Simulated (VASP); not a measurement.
# ZrIr (Pm-3m) in VASP: notebook, part 2 of 2

VASP 6.6.1. The steps go on from the part before.

### Step 3. Electric field gradients, PBEsol (volume scaled by 0.96, PAW files)

Contents of INCAR:

```
SYSTEM = ZrIr
ALGO = Fast ; EDIFF = 1E-8
ENCUT = 520 ; GGA = PS
ISIF = 2 ; ISMEAR = -1
LASPH = .TRUE. ; LCHARG = .FALSE.
LEFG = .TRUE. ; LREAL = .FALSE.
LWAVE = .FALSE. ; NBANDS = 18
NELM = 100 ; PREC = Accurate
SIGMA = 0.05
```

Contents of KPOINTS:

```
k-points
0
G
  12 12 12
  0 0 0
```

Contents of POSCAR:

```
ZrIr
1.0
    3.2724957202      0.0000000000      0.0000000000
    0.0000000000      3.2724957202      0.0000000000
    0.0000000000      0.0000000000      3.2724957202
Zr Ir
1 1
Direct
    0.5000000000      0.5000000000      0.5000000000
    0.0000000000      0.0000000000      0.0000000000
```

Potentials or basis: VASP PAW PBE potentials, release 64 (Zr_sv, Ir).

Run with:

```bash
> cat potpaw_PBE.64/Zr_sv/POTCAR potpaw_PBE.64/Ir/POTCAR > POTCAR
> mpirun -np 1 vasp_std > vasp.out
```

OUTCAR:

```text
SYSTEM = ZrIr
   EDIFF = 1E-8
   ENCUT = 520
   GGA = PS
   ISIF = 2
   ISMEAR = -1
   LASPH = .TRUE.
   LREAL = .FALSE.
   NELM = 100
   PREC = Accurate

 ion  position               nearest neighbor table
   1  0.500  0.500  0.500-   2 2.83   2 2.83   2 2.83   2 2.83   2 2.83   2 2.83   2 2.83   2 2.83

   2  0.000  0.000  0.000-   1 2.83   1 2.83   1 2.83   1 2.83   1 2.83   1 2.83   1 2.83   1 2.83

  LATTYP: Found a simple cubic cell.
 ALAT       =     3.2724957202

  Lattice vectors:

 A1 = (   3.2724957202,   0.0000000000,   0.0000000000)
 A2 = (   0.0000000000,   3.2724957202,   0.0000000000)
 A3 = (   0.0000000000,   0.0000000000,   3.2724957202)

Analysis of symmetry for initial positions (statically):
=====================================================================
 Subroutine PRICEL returns:
 Original cell was already a primitive cell.

 Routine SETGRP: Setting up the symmetry group for a
 simple cubic supercell.

 Subroutine GETGRP returns: Found 48 space group operations
[... 694 lines left out ...]
     3.272495720  0.000000000  0.000000000     0.305577176  0.000000000  0.000000000
     0.000000000  3.272495720  0.000000000     0.000000000  0.305577176  0.000000000
     0.000000000  0.000000000  3.272495720     0.000000000  0.000000000  0.305577176

 POSITION                                       TOTAL-FORCE (eV/Angst)
 -----------------------------------------------------------------------------------
      1.63625      1.63625      1.63625         0.000000      0.000000      0.000000
      0.00000      0.00000      0.00000         0.000000      0.000000      0.000000
 -----------------------------------------------------------------------------------
    total drift:                                0.000000      0.000000     -0.000000

  FREE ENERGIE OF THE ION-ELECTRON SYSTEM (eV)
  ---------------------------------------------------
  free  energy   TOTEN  =       -20.4669432015 eV

  energy  without entropy=      -20.4503293857  energy(sigma->0) =      -20.45863629

 Electric field gradients (V/A^2)
---------------------------------------------------------------------
 ion       V_xx      V_yy      V_zz      V_xy      V_xz      V_yz
---------------------------------------------------------------------
   1      -0.000    -0.000     0.000    -0.000     0.000     0.000
   2      -0.000    -0.000    -0.000    -0.000     0.000     0.000
---------------------------------------------------------------------

 Electric field gradients after diagonalization (V/A^2)
 (convention: |V_zz| > |V_xx| > |V_yy|)
----------------------------------------------------------------------
 ion       V_xx      V_yy      V_zz     asymmetry (V_yy - V_xx)/ V_zz
----------------------------------------------------------------------
   1      -0.000     0.000    -0.000      -1.164
   2      -0.000    -0.000    -0.000      -0.131
----------------------------------------------------------------------

           NMR quadrupolar parameters

 Cq : quadrupolar parameter    Cq=e*Q*V_zz/h
 eta: asymmetry parameters     (V_yy - V_xx)/ V_zz
 Q  : nuclear electric quadrupole moment in mb (millibarn)
----------------------------------------------------------------------
 ion       Cq(MHz)       eta       Q (mb)
----------------------------------------------------------------------
   1      -0.000      -1.164       1.000
   2      -0.000      -0.131       1.000
----------------------------------------------------------------------
```

OSZICAR:

```text
N       E                     dE             d eps       ncg     rms          rms(c)
DAV:   1     0.182506746879E+03    0.18251E+03   -0.10446E+04  3048   0.114E+03
DAV:   2    -0.107206138378E+02   -0.19323E+03   -0.18389E+03  3180   0.338E+02
DAV:   3    -0.210431773364E+02   -0.10323E+02   -0.10144E+02  4980   0.736E+01
[... 36 lines left out ...]
RMM:  40    -0.204669431575E+02   -0.14649E-07   -0.11475E-07  1472   0.770E-04    0.887E-05
RMM:  41    -0.204669431706E+02   -0.13110E-07   -0.10394E-07  1591   0.763E-04    0.805E-05
RMM:  42    -0.204669431827E+02   -0.12125E-07   -0.82206E-08  1575   0.680E-04    0.602E-05
RMM:  43    -0.204669431929E+02   -0.10172E-07   -0.75894E-08  1564   0.662E-04    0.670E-05
RMM:  44    -0.204669432015E+02   -0.85815E-08   -0.60470E-08  1657   0.621E-04
   1 F= -.20466943E+02 E0= -.20458636E+02  d E =-.166138E-01
```

stdout:

```text
POSCAR found type information on POSCAR ZrIr
 POSCAR found :  2 types and       2 ions
[... 31 lines left out ...]
 num prob  num prob  num prob  num prob  num prob  num prob  num prob  num prob  num prob  num prob  num prob  num prob  num prob  num prob  num prob  num prob  num prob  num prob  num prob  num prob  num prob  num prob WARNING in EDDRMM: call to ZHEGV failed, returncode =   8  4     17
 num prob  num prob  num p
```

Wall time 1.8 min (1 thread of Intel Xeon Platinum 8488C (Sapphire Rapids), shared host); peak memory 0.18 GiB.

What came out:

| Property | Result |
| --- | --- |
| Free energy | -20.4669 eV |
| Pressure | -0.8 GPa |
| Band gap on the k mesh | none (metal or under the smearing width) |

Levels at points of the mesh, in eV from the Fermi level:
| k point | band 7 | band 8 | band 9 | band 10 | band 11 | band 12 | band 13 | band 14 |
| --- | --- | --- | --- | --- | --- | --- | --- | --- |
| (0.00, 0.00, 0.00) | -5.64 | -2.50 | -2.50 | -2.50 | 1.36 | 1.36 | 4.47 | 4.47 |
| (0.50, 0.00, 0.00) | -3.96 | -2.62 | -2.62 | -1.79 | -1.46 | -0.13 | 0.55 | 0.55 |
| (0.50, 0.50, 0.00) | -3.99 | -3.99 | -0.71 | -0.47 | 0.70 | 0.70 | 2.03 | 4.59 |
| (0.50, 0.50, 0.50) | -3.66 | -2.58 | -2.58 | -2.58 | -0.64 | -0.64 | 2.88 | 4.76 |

Electric field gradients, principal values (V/Å²):
| atom | Vxx | Vyy | Vzz |
| --- | --- | --- | --- |
| 1 Zr | 0.000 | 0.000 | 0.000 |
| 2 Ir | 0.000 | 0.000 | 0.000 |

Caveat: the PAW data sets were made with another functional, which shifts forces and pressure a little. The run has no spin-orbit coupling, so splittings on Ir are missing.
